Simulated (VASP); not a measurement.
# AgCl (Pm-3m) in VASP: further runs, part 4 of 7

VASP 6.6.1. Earlier steps stand in the parts before.

## 48. Equation of state, PBE, 20.85 Å³/atom

Input file INCAR:

```
SYSTEM = AgCl
  PREC = Accurate
  ENCUT = 460
  EDIFF = 0.01
  ISMEAR = 0
  SIGMA = 0.05
  LREAL = .FALSE.
  LASPH = .TRUE.
  NELM = 100
  ALGO = Normal
  ISIF = 2
  LWAVE = .FALSE.
  LCHARG = .FALSE.
  GGA = PE
  ADDGRID = .FALSE.
```

Input file KPOINTS:

```
Automatic mesh
0
G
  4 4 4
  0 0 0
```

Input file POSCAR:

```
AgCl
1.0
    3.4679749440      0.0000000000      0.0000000000
    0.0000000000      3.4679749440      0.0000000000
    0.0000000000      0.0000000000      3.4679749440
Ag Cl
1 1
Direct
    0.0000000000      0.0000000000      0.0000000000
    0.5000000000      0.5000000000      0.5000000000
```

Potentials or basis: VASP PAW PBE potentials, release 64 (Ag, Cl).

Launch:

```sh
> cat potpaw_PBE.64/Ag/POTCAR potpaw_PBE.64/Cl/POTCAR > POTCAR
> mpirun -np 1 vasp_std > vasp.out
```

It took 2.4 s on 1 thread of AMD EPYC 9R45 (Zen 5), shared host; peak memory 0.1 GiB.

These settings aren't checked as converged: the numbers below hold their error.

What came out:

| Property | Result |
| --- | --- |
| Free energy | -5.0914 eV |
| Pressure | -2.3 GPa |
| Band gap on the k mesh | 0.56 eV, indirect (least direct gap 1.98 eV) |

Caveat: the k mesh is coarse (spacing up to 0.45 Å⁻¹), so the values aren't converged.

## 49. Equation of state, PBE, 19.64 Å³/atom

Edit INCAR of step 48 so:

```diff
@@ -3,3 +3,3 @@
   ENCUT = 460
-  EDIFF = 0.01
+  EDIFF = 0.001
   ISMEAR = 0
```

KPOINTS is that of step 48.

Input file POSCAR:

```
AgCl
1.0
    3.3992840324      0.0000000000      0.0000000000
    0.0000000000      3.3992840324      0.0000000000
    0.0000000000      0.0000000000      3.3992840324
Ag Cl
1 1
Direct
    0.0000000000      0.0000000000      0.0000000000
    0.5000000000      0.5000000000      0.5000000000
```

Launch:

```sh
> cat potpaw_PBE.64/Ag/POTCAR potpaw_PBE.64/Cl/POTCAR > POTCAR
> mpirun -np 1 vasp_std > vasp.out
```

Run time: 2.8 s. Hardware: 1 thread of AMD EPYC 9R45 (Zen 5), shared host; peak memory 0.1 GiB.

The run converged, but some of its settings lie outside the range that counts as converged, so its numbers aren't taken as properties of the crystal.

Results:

| Quantity | Value |
| --- | --- |
| Free energy | -5.0894 eV |
| Pressure | 1.5 GPa |
| Band gap on the k mesh | 0.57 eV, indirect (least direct gap 2.16 eV) |

Caveat: the k mesh is coarse (spacing up to 0.46 Å⁻¹), so the values aren't converged.

## 50. Equation of state, PBE, 20.85 Å³/atom

INCAR is that of step 49.

KPOINTS is that of step 49.

Input file POSCAR:

```
AgCl
1.0
    3.4679749440      0.0000000000      0.0000000000
    0.0000000000      3.4679749440      0.0000000000
    0.0000000000      0.0000000000      3.4679749440
Ag Cl
1 1
Direct
    0.0000000000      0.0000000000      0.0000000000
    0.5000000000      0.5000000000      0.5000000000
```

Launch:

```sh
> cat potpaw_PBE.64/Ag/POTCAR potpaw_PBE.64/Cl/POTCAR > POTCAR
> mpirun -np 1 vasp_std > vasp.out
```

Run time: 2.7 s. Hardware: 1 thread of AMD EPYC 9R45 (Zen 5), shared host; peak memory 0.1 GiB.

These settings aren't checked as converged: the numbers below hold their error.

What came out:

| Item | Value |
| --- | --- |
| Free energy | -5.0911 eV |
| Pressure | -1.3 GPa |
| Band gap on the k mesh | 0.55 eV, indirect (least direct gap 1.95 eV) |

Caveat: the k mesh is coarse (spacing up to 0.45 Å⁻¹), so the values aren't converged.

## 51. Equation of state, PBE, 19.64 Å³/atom

Edit INCAR of step 50 so:

```diff
@@ -3,3 +3,3 @@
   ENCUT = 460
-  EDIFF = 0.001
+  EDIFF = 1E-4
   ISMEAR = 0
```

KPOINTS is that of step 50.

Input file POSCAR:

```
AgCl
1.0
    3.3992840324      0.0000000000      0.0000000000
    0.0000000000      3.3992840324      0.0000000000
    0.0000000000      0.0000000000      3.3992840324
Ag Cl
1 1
Direct
    0.0000000000      0.0000000000      0.0000000000
    0.5000000000      0.5000000000      0.5000000000
```

Potentials or basis: VASP PAW PBE potentials, release 64 (Ag, Cl).

Launch:

```sh
> cat potpaw_PBE.64/Ag/POTCAR potpaw_PBE.64/Cl/POTCAR > POTCAR
> mpirun -np 1 vasp_std > vasp.out
```

Run time: 2.9 s. Hardware: 1 thread of AMD EPYC 9R45 (Zen 5), shared host; peak memory 0.1 GiB.

These settings aren't checked as converged: the numbers below hold their error.

Results:

```
Free energy            : -5.0894 eV
Pressure               : 1.5 GPa
Band gap on the k mesh : 0.57 eV, indirect (least direct gap 2.16 eV)
```

Caveat: the k mesh is coarse (spacing up to 0.46 Å⁻¹), so the values aren't converged.

## 52. Equation of state, PBE, 20.85 Å³/atom

INCAR is that of step 51.

KPOINTS is that of step 51.

Input file POSCAR:

```
AgCl
1.0
    3.4679749440      0.0000000000      0.0000000000
    0.0000000000      3.4679749440      0.0000000000
    0.0000000000      0.0000000000      3.4679749440
Ag Cl
1 1
Direct
    0.0000000000      0.0000000000      0.0000000000
    0.5000000000      0.5000000000      0.5000000000
```

Launch:

```sh
> cat potpaw_PBE.64/Ag/POTCAR potpaw_PBE.64/Cl/POTCAR > POTCAR
> mpirun -np 1 vasp_std > vasp.out
```

Wall time 3.1 s (1 thread of AMD EPYC 9R45 (Zen 5), shared host); peak memory 0.1 GiB.

The run converged, but some of its settings lie outside the range that counts as converged, so its numbers aren't taken as properties of the crystal.

Results:

```
Free energy            : -5.0911 eV
Pressure               : -1.3 GPa
Band gap on the k mesh : 0.56 eV, indirect (least direct gap 1.96 eV)
```

Caveat: the k mesh is coarse (spacing up to 0.45 Å⁻¹), so the values aren't converged.

## 53. Equation of state, PBE, 19.64 Å³/atom

Edit INCAR of step 52 so:

```diff
@@ -3,3 +3,3 @@
   ENCUT = 460
-  EDIFF = 1E-4
+  EDIFF = 1E-5
   ISMEAR = 0
```

KPOINTS is that of step 52.

Input file POSCAR:

```
AgCl
1.0
    3.3992840324      0.0000000000      0.0000000000
    0.0000000000      3.3992840324      0.0000000000
    0.0000000000      0.0000000000      3.3992840324
Ag Cl
1 1
Direct
    0.0000000000      0.0000000000      0.0000000000
    0.5000000000      0.5000000000      0.5000000000
```

Launch:

```sh
> cat potpaw_PBE.64/Ag/POTCAR potpaw_PBE.64/Cl/POTCAR > POTCAR
> mpirun -np 1 vasp_std > vasp.out
```

Run time: 3 s. Hardware: 1 thread of AMD EPYC 9R45 (Zen 5), shared host; peak memory 0.1 GiB.

The run converged, but some of its settings lie outside the range that counts as converged, so its numbers aren't taken as properties of the crystal.

What came out:

| Quantity | Value |
| --- | --- |
| Free energy | -5.0894 eV |
| Pressure | 1.6 GPa |
| Band gap on the k mesh | 0.57 eV, indirect (least direct gap 2.16 eV) |

Caveat: the k mesh is coarse (spacing up to 0.46 Å⁻¹), so the values aren't converged.

## 54. Equation of state, PBE, 20.85 Å³/atom

INCAR is that of step 53.

KPOINTS is that of step 53.

Input file POSCAR:

```
AgCl
1.0
    3.4679749440      0.0000000000      0.0000000000
    0.0000000000      3.4679749440      0.0000000000
    0.0000000000      0.0000000000      3.4679749440
Ag Cl
1 1
Direct
    0.0000000000      0.0000000000      0.0000000000
    0.5000000000      0.5000000000      0.5000000000
```

Potentials or basis: VASP PAW PBE potentials, release 64 (Ag, Cl).

Launch:

```sh
> cat potpaw_PBE.64/Ag/POTCAR potpaw_PBE.64/Cl/POTCAR > POTCAR
> mpirun -np 1 vasp_std > vasp.out
```

It took 3.1 s on 1 thread of AMD EPYC 9R45 (Zen 5), shared host; peak memory 0.1 GiB.

The run converged, but some of its settings lie outside the range that counts as converged, so its numbers aren't taken as properties of the crystal.

What came out:

```yaml
Free_energy: -5.0912 eV
Pressure: -1.3 GPa
Band_gap_on_the_k_mesh: 0.56 eV, indirect (least direct gap 1.96 eV)
```

Caveat: the k mesh is coarse (spacing up to 0.45 Å⁻¹), so the values aren't converged.

## 55. Equation of state, PBE, 19.64 Å³/atom

Edit INCAR of step 54 so:

```diff
@@ -3,3 +3,3 @@
   ENCUT = 460
-  EDIFF = 1E-5
+  EDIFF = 1E-6
   ISMEAR = 0
@@ -14,2 +14,2 @@
   GGA = PE
-  ADDGRID = .FALSE.
+  ADDGRID = .TRUE.
```

KPOINTS is that of step 54.

Input file POSCAR:

```
AgCl
1.0
    3.3992840324      0.0000000000      0.0000000000
    0.0000000000      3.3992840324      0.0000000000
    0.0000000000      0.0000000000      3.3992840324
Ag Cl
1 1
Direct
    0.0000000000      0.0000000000      0.0000000000
    0.5000000000      0.5000000000      0.5000000000
```

Launch:

```sh
> cat potpaw_PBE.64/Ag/POTCAR potpaw_PBE.64/Cl/POTCAR > POTCAR
> mpirun -np 1 vasp_std > vasp.out
```

It took 4.8 s on 1 thread of AMD EPYC 9R45 (Zen 5), shared host; peak memory 0.15 GiB.

The run converged, but some of its settings lie outside the range that counts as converged, so its numbers aren't taken as properties of the crystal.

What came out:

* Free energy: -5.0894 eV
* Pressure: 1.5 GPa
* Band gap on the k mesh: 0.57 eV, indirect (least direct gap 2.16 eV)

Caveat: the k mesh is coarse (spacing up to 0.46 Å⁻¹), so the values aren't converged.

## 56. Equation of state, PBE, 20.85 Å³/atom

INCAR is that of step 55.

KPOINTS is that of step 55.

Input file POSCAR:

```
AgCl
1.0
    3.4679749440      0.0000000000      0.0000000000
    0.0000000000      3.4679749440      0.0000000000
    0.0000000000      0.0000000000      3.4679749440
Ag Cl
1 1
Direct
    0.0000000000      0.0000000000      0.0000000000
    0.5000000000      0.5000000000      0.5000000000
```

Launch:

```sh
> cat potpaw_PBE.64/Ag/POTCAR potpaw_PBE.64/Cl/POTCAR > POTCAR
> mpirun -np 1 vasp_std > vasp.out
```

It took 4.7 s on 1 thread of AMD EPYC 9R45 (Zen 5), shared host; peak memory 0.14 GiB.

The run converged, but some of its settings lie outside the range that counts as converged, so its numbers aren't taken as properties of the crystal.

Results:

```yaml
Free_energy: -5.0912 eV
Pressure: -1.3 GPa
Band_gap_on_the_k_mesh: 0.56 eV, indirect (least direct gap 1.96 eV)
```

Caveat: the k mesh is coarse (spacing up to 0.45 Å⁻¹), so the values aren't converged.

## 57. Equation of state, PBE, 19.64 Å³/atom

Edit INCAR of step 56 so:

```diff
@@ -7,3 +7,3 @@
   LREAL = .FALSE.
-  LASPH = .TRUE.
+  LASPH = .FALSE.
   NELM = 100
@@ -14,2 +14,2 @@
   GGA = PE
-  ADDGRID = .TRUE.
+  ADDGRID = .FALSE.
```

KPOINTS is that of step 56.

Input file POSCAR:

```
AgCl
1.0
    3.3992840324      0.0000000000      0.0000000000
    0.0000000000      3.3992840324      0.0000000000
    0.0000000000      0.0000000000      3.3992840324
Ag Cl
1 1
Direct
    0.0000000000      0.0000000000      0.0000000000
    0.5000000000      0.5000000000      0.5000000000
```

Potentials or basis: VASP PAW PBE potentials, release 64 (Ag, Cl).

Launch:

```sh
> cat potpaw_PBE.64/Ag/POTCAR potpaw_PBE.64/Cl/POTCAR > POTCAR
> mpirun -np 1 vasp_std > vasp.out
```

Wall time 3 s (1 thread of AMD EPYC 9R45 (Zen 5), shared host); peak memory 0.09 GiB.

These settings aren't checked as converged: the numbers below hold their error.

What came out:

```
Free energy            : -5.0894 eV
Pressure               : 1.5 GPa
Band gap on the k mesh : 0.57 eV, indirect (least direct gap 2.16 eV)
```

Caveat: the k mesh is coarse (spacing up to 0.46 Å⁻¹), so the values aren't converged.

## 58. Equation of state, PBE, 20.85 Å³/atom

INCAR is that of step 57.

KPOINTS is that of step 57.

Input file POSCAR:

```
AgCl
1.0
    3.4679749440      0.0000000000      0.0000000000
    0.0000000000      3.4679749440      0.0000000000
    0.0000000000      0.0000000000      3.4679749440
Ag Cl
1 1
Direct
    0.0000000000      0.0000000000      0.0000000000
    0.5000000000      0.5000000000      0.5000000000
```

Launch:

```sh
> cat potpaw_PBE.64/Ag/POTCAR potpaw_PBE.64/Cl/POTCAR > POTCAR
> mpirun -np 1 vasp_std > vasp.out
```

Wall time 2.8 s (1 thread of AMD EPYC 9R45 (Zen 5), shared host); peak memory 0.1 GiB.

These settings aren't checked as converged: the numbers below hold their error.

What came out:

```yaml
Free_energy: -5.0911 eV
Pressure: -1.3 GPa
Band_gap_on_the_k_mesh: 0.56 eV, indirect (least direct gap 1.96 eV)
```

Caveat: the k mesh is coarse (spacing up to 0.45 Å⁻¹), so the values aren't converged.

## 59. Equation of state, PBE, 19.64 Å³/atom

Input file INCAR:

```
SYSTEM = AgCl
  PREC = Normal
  ENCUT = 460
  EDIFF = 1E-4
  ISMEAR = 0
  SIGMA = 0.05
  LREAL = Auto
  LASPH = .TRUE.
  NELM = 100
  ALGO = Normal
  ISIF = 2
  LWAVE = .FALSE.
  LCHARG = .FALSE.
  GGA = PE
  ADDGRID = .FALSE.
```

KPOINTS is that of step 58.

Input file POSCAR:

```
AgCl
1.0
    3.3992840324      0.0000000000      0.0000000000
    0.0000000000      3.3992840324      0.0000000000
    0.0000000000      0.0000000000      3.3992840324
Ag Cl
1 1
Direct
    0.0000000000      0.0000000000      0.0000000000
    0.5000000000      0.5000000000      0.5000000000
```

Launch:

```sh
> cat potpaw_PBE.64/Ag/POTCAR potpaw_PBE.64/Cl/POTCAR > POTCAR
> mpirun -np 1 vasp_std > vasp.out
```

It took 2.6 s on 1 thread of AMD EPYC 9R45 (Zen 5), shared host; peak memory 0.08 GiB.

The run converged, but some of its settings lie outside the range that counts as converged, so its numbers aren't taken as properties of the crystal.

What came out:

| Quantity | Value |
| --- | --- |
| Free energy | -5.0905 eV |
| Pressure | 1.6 GPa |
| Band gap on the k mesh | 0.57 eV, indirect (least direct gap 2.16 eV) |

Caveat: the k mesh is coarse (spacing up to 0.46 Å⁻¹), so the values aren't converged.

## 60. Equation of state, PBE, 20.85 Å³/atom

INCAR is that of step 59.

KPOINTS is that of step 59.

Input file POSCAR:

```
AgCl
1.0
    3.4679749440      0.0000000000      0.0000000000
    0.0000000000      3.4679749440      0.0000000000
    0.0000000000      0.0000000000      3.4679749440
Ag Cl
1 1
Direct
    0.0000000000      0.0000000000      0.0000000000
    0.5000000000      0.5000000000      0.5000000000
```

Potentials or basis: VASP PAW PBE potentials, release 64 (Ag, Cl).

Launch:

```sh
> cat potpaw_PBE.64/Ag/POTCAR potpaw_PBE.64/Cl/POTCAR > POTCAR
> mpirun -np 1 vasp_std > vasp.out
```

Run time: 2.6 s. Hardware: 1 thread of AMD EPYC 9R45 (Zen 5), shared host; peak memory 0.09 GiB.

These settings aren't checked as converged: the numbers below hold their error.

What came out:

```yaml
Free_energy: -5.0929 eV
Pressure: -1.4 GPa
Band_gap_on_the_k_mesh: 0.56 eV, indirect (least direct gap 1.96 eV)
```

Caveat: the k mesh is coarse (spacing up to 0.45 Å⁻¹), so the values aren't converged.

## 61. Equation of state, PBE, 19.64 Å³/atom

Input file INCAR:

```
SYSTEM = AgCl
  PREC = Accurate
  ENCUT = 220
  EDIFF = 1E-6
  ISMEAR = 0
  SIGMA = 0.05
  LREAL = .FALSE.
  LASPH = .TRUE.
  NELM = 100
  ALGO = Normal
  ISIF = 2
  LWAVE = .FALSE.
  LCHARG = .FALSE.
  GGA = PE
  ADDGRID = .FALSE.
```

Input file KPOINTS:

```
Automatic mesh
0
G
  6 6 6
  0 0 0
```

Input file POSCAR:

```
AgCl
1.0
    3.3992840324      0.0000000000      0.0000000000
    0.0000000000      3.3992840324      0.0000000000
    0.0000000000      0.0000000000      3.3992840324
Ag Cl
1 1
Direct
    0.0000000000      0.0000000000      0.0000000000
    0.5000000000      0.5000000000      0.5000000000
```

Launch:

```sh
> cat potpaw_PBE.64/Ag/POTCAR potpaw_PBE.64/Cl/POTCAR > POTCAR
> mpirun -np 1 vasp_std > vasp.out
```

Wall time 2.8 s (1 thread of AMD EPYC 9R45 (Zen 5), shared host); peak memory 0.08 GiB.

The run converged, but a check on its numbers failed (symmetry, net force, bounds or a known fault of this set-up), so they aren't taken as properties of the crystal.

Caveat: the cutoff lies under the usual one of these potentials, so the numbers hold a large basis-set error.

## 62. Equation of state, PBE, 20.85 Å³/atom

INCAR is that of step 61.

KPOINTS is that of step 61.

Input file POSCAR:

```
AgCl
1.0
    3.4679749440      0.0000000000      0.0000000000
    0.0000000000      3.4679749440      0.0000000000
    0.0000000000      0.0000000000      3.4679749440
Ag Cl
1 1
Direct
    0.0000000000      0.0000000000      0.0000000000
    0.5000000000      0.5000000000      0.5000000000
```

Launch:

```sh
> cat potpaw_PBE.64/Ag/POTCAR potpaw_PBE.64/Cl/POTCAR > POTCAR
> mpirun -np 1 vasp_std > vasp.out
```

Wall time 3.3 s (1 thread of AMD EPYC 9R45 (Zen 5), shared host); peak memory 0.08 GiB.

The run converged, but a check on its numbers failed (symmetry, net force, bounds or a known fault of this set-up), so they aren't taken as properties of the crystal.

Caveat: the cutoff lies under the usual one of these potentials, so the numbers hold a large basis-set error.

## 63. Equation of state, PBE, 19.64 Å³/atom

Edit INCAR of step 62 so:

```diff
@@ -2,3 +2,3 @@
   PREC = Accurate
-  ENCUT = 220
+  ENCUT = 520
   EDIFF = 1E-6
```

Input file KPOINTS:

```
Automatic mesh
0
G
  4 4 4
  0 0 0
```

Input file POSCAR:

```
AgCl
1.0
    3.3992840324      0.0000000000      0.0000000000
    0.0000000000      3.3992840324      0.0000000000
    0.0000000000      0.0000000000      3.3992840324
Ag Cl
1 1
Direct
    0.0000000000      0.0000000000      0.0000000000
    0.5000000000      0.5000000000      0.5000000000
```

Potentials or basis: VASP PAW PBE potentials, release 64 (Ag, Cl).

Launch:

```sh
> cat potpaw_PBE.64/Ag/POTCAR potpaw_PBE.64/Cl/POTCAR > POTCAR
> mpirun -np 1 vasp_std > vasp.out
```

It took 4.7 s on 1 thread of AMD EPYC 9R45 (Zen 5), shared host; peak memory 0.12 GiB.

The run converged, but some of its settings lie outside the range that counts as converged, so its numbers aren't taken as properties of the crystal.

What came out:

```
Free energy            : -5.0895 eV
Pressure               : 1.5 GPa
Band gap on the k mesh : 0.57 eV, indirect (least direct gap 2.16 eV)
```

Caveat: the k mesh is coarse (spacing up to 0.46 Å⁻¹), so the values aren't converged.

## 64. Equation of state, PBE, 20.85 Å³/atom

INCAR is that of step 63.

KPOINTS is that of step 63.

Input file POSCAR:

```
AgCl
1.0
    3.4679749440      0.0000000000      0.0000000000
    0.0000000000      3.4679749440      0.0000000000
    0.0000000000      0.0000000000      3.4679749440
Ag Cl
1 1
Direct
    0.0000000000      0.0000000000      0.0000000000
    0.5000000000      0.5000000000      0.5000000000
```

Launch:

```sh
> cat potpaw_PBE.64/Ag/POTCAR potpaw_PBE.64/Cl/POTCAR > POTCAR
> mpirun -np 1 vasp_std > vasp.out
```

Run time: 4.7 s. Hardware: 1 thread of AMD EPYC 9R45 (Zen 5), shared host; peak memory 0.11 GiB.

The run converged, but some of its settings lie outside the range that counts as converged, so its numbers aren't taken as properties of the crystal.

What came out:

- Free energy: -5.0912 eV
- Pressure: -1.3 GPa
- Band gap on the k mesh: 0.56 eV, indirect (least direct gap 1.96 eV)

Caveat: the k mesh is coarse (spacing up to 0.45 Å⁻¹), so the values aren't converged.

## 65. Equation of state, PBE, 19.64 Å³/atom

Edit INCAR of step 64 so:

```diff
@@ -2,3 +2,3 @@
   PREC = Accurate
-  ENCUT = 520
+  ENCUT = 650
   EDIFF = 1E-6
```

KPOINTS is that of step 64.

Input file POSCAR:

```
AgCl
1.0
    3.3992840324      0.0000000000      0.0000000000
    0.0000000000      3.3992840324      0.0000000000
    0.0000000000      0.0000000000      3.3992840324
Ag Cl
1 1
Direct
    0.0000000000      0.0000000000      0.0000000000
    0.5000000000      0.5000000000      0.5000000000
```

Launch:

```sh
> cat potpaw_PBE.64/Ag/POTCAR potpaw_PBE.64/Cl/POTCAR > POTCAR
> mpirun -np 1 vasp_std > vasp.out
```

Wall time 4.7 s (1 thread of AMD EPYC 9R45 (Zen 5), shared host); peak memory 0.12 GiB.

These settings aren't checked as converged: the numbers below hold their error.

Results:

```
Free energy            : -5.0893 eV
Pressure               : 1.6 GPa
Band gap on the k mesh : 0.57 eV, indirect (least direct gap 2.16 eV)
```

Caveat: the k mesh is coarse (spacing up to 0.46 Å⁻¹), so the values aren't converged.

## 66. Equation of state, PBE, 20.85 Å³/atom

INCAR is that of step 65.

KPOINTS is that of step 65.

Input file POSCAR:

```
AgCl
1.0
    3.4679749440      0.0000000000      0.0000000000
    0.0000000000      3.4679749440      0.0000000000
    0.0000000000      0.0000000000      3.4679749440
Ag Cl
1 1
Direct
    0.0000000000      0.0000000000      0.0000000000
    0.5000000000      0.5000000000      0.5000000000
```

Potentials or basis: VASP PAW PBE potentials, release 64 (Ag, Cl).

Launch:

```sh
> cat potpaw_PBE.64/Ag/POTCAR potpaw_PBE.64/Cl/POTCAR > POTCAR
> mpirun -np 1 vasp_std > vasp.out
```

Run time: 5.5 s. Hardware: 1 thread of AMD EPYC 9R45 (Zen 5), shared host; peak memory 0.13 GiB.

The run converged, but some of its settings lie outside the range that counts as converged, so its numbers aren't taken as properties of the crystal.

Results:

```yaml
Free_energy: -5.0908 eV
Pressure: -1.2 GPa
Band_gap_on_the_k_mesh: 0.56 eV, indirect (least direct gap 1.96 eV)
```

Caveat: the k mesh is coarse (spacing up to 0.45 Å⁻¹), so the values aren't converged.

## 67. Equation of state, PBE, 19.64 Å³/atom

Edit INCAR of step 66 so:

```diff
@@ -2,3 +2,3 @@
   PREC = Accurate
-  ENCUT = 650
+  ENCUT = 220
   EDIFF = 1E-6
```

Input file KPOINTS:

```
Automatic mesh
0
G
  7 7 7
  0 0 0
```

Input file POSCAR:

```
AgCl
1.0
    3.3992840324      0.0000000000      0.0000000000
    0.0000000000      3.3992840324      0.0000000000
    0.0000000000      0.0000000000      3.3992840324
Ag Cl
1 1
Direct
    0.0000000000      0.0000000000      0.0000000000
    0.5000000000      0.5000000000      0.5000000000
```

Launch:

```sh
> cat potpaw_PBE.64/Ag/POTCAR potpaw_PBE.64/Cl/POTCAR > POTCAR
> mpirun -np 1 vasp_std > vasp.out
```

Wall time 2.8 s (1 thread of AMD EPYC 9R45 (Zen 5), shared host); peak memory 0.08 GiB.

The run converged, but a check on its numbers failed (symmetry, net force, bounds or a known fault of this set-up), so they aren't taken as properties of the crystal.

Caveat: the cutoff lies under the usual one of these potentials, so the numbers hold a large basis-set error; an odd mesh through Γ misses points on the zone boundary, where band edges often lie.

(Continued in part 5 of 7.)
